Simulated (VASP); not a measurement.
Wanted: the native input for a VASP 6.6.1 run.

```yaml
Task: single point
Functional: PBEsol
Potentials_or_basis: VASP PAW PBE potentials, release 64 (In_d, Au)
Cutoff: 520 eV
k_mesh: 6 × 6 × 6
Occupations: fermi-dirac, width 0.1 eV
Spin: no spin polarisation
Dipole_correction: no
Further_INCAR_settings: ALGO = Normal; EDIFF = 1e-06; NBANDS = 26
```

The structure of In2Au lies in POSCAR:

```
In2Au
1.0
    0.0000000000      3.2510000000      3.2510000000
    3.2510000000      0.0000000000      3.2510000000
    3.2510000000      3.2510000000      0.0000000000
In Au
2 1
Direct
    0.2500000000      0.2500000000      0.2500000000
    0.7500000000      0.7500000000      0.7500000000
   -0.0076899416     -0.0076899416      0.0076899416
```

The input as run:

INCAR

```
SYSTEM = In2Au
PREC = Accurate
ENCUT = 520
EDIFF = 1E-6
ISMEAR = -1
SIGMA = 0.1
LREAL = .FALSE.
LASPH = .TRUE.
NELM = 100
ALGO = Normal
ISIF = 2
LWAVE = .FALSE.
LCHARG = .FALSE.
GGA = PS
NBANDS = 26
```

KPOINTS

```
Automatic mesh
0
G
  6 6 6
  0 0 0
```

Potentials or basis: VASP PAW PBE potentials, release 64 (In_d, Au).

Command:

```console
$ cat potpaw_PBE.64/In_d/POTCAR potpaw_PBE.64/Au/POTCAR > POTCAR
$ mpirun -np 1 vasp_std > vasp.out
```

Results of the run:

```
Pressure               : 1.5 GPa
Largest force          : 0.313 eV/Å
Band gap on the k mesh : none (metal or under the smearing width)
```

Caveat: the PAW data sets were made with another functional, which shifts forces and pressure a little.

Run time: 65 s on 1 thread of Intel(R) Xeon(R) Platinum 8259CL CPU @ 2.50GHz (Skylake/Cascade Lake), with other jobs on the host, peak memory 0.23 GiB.
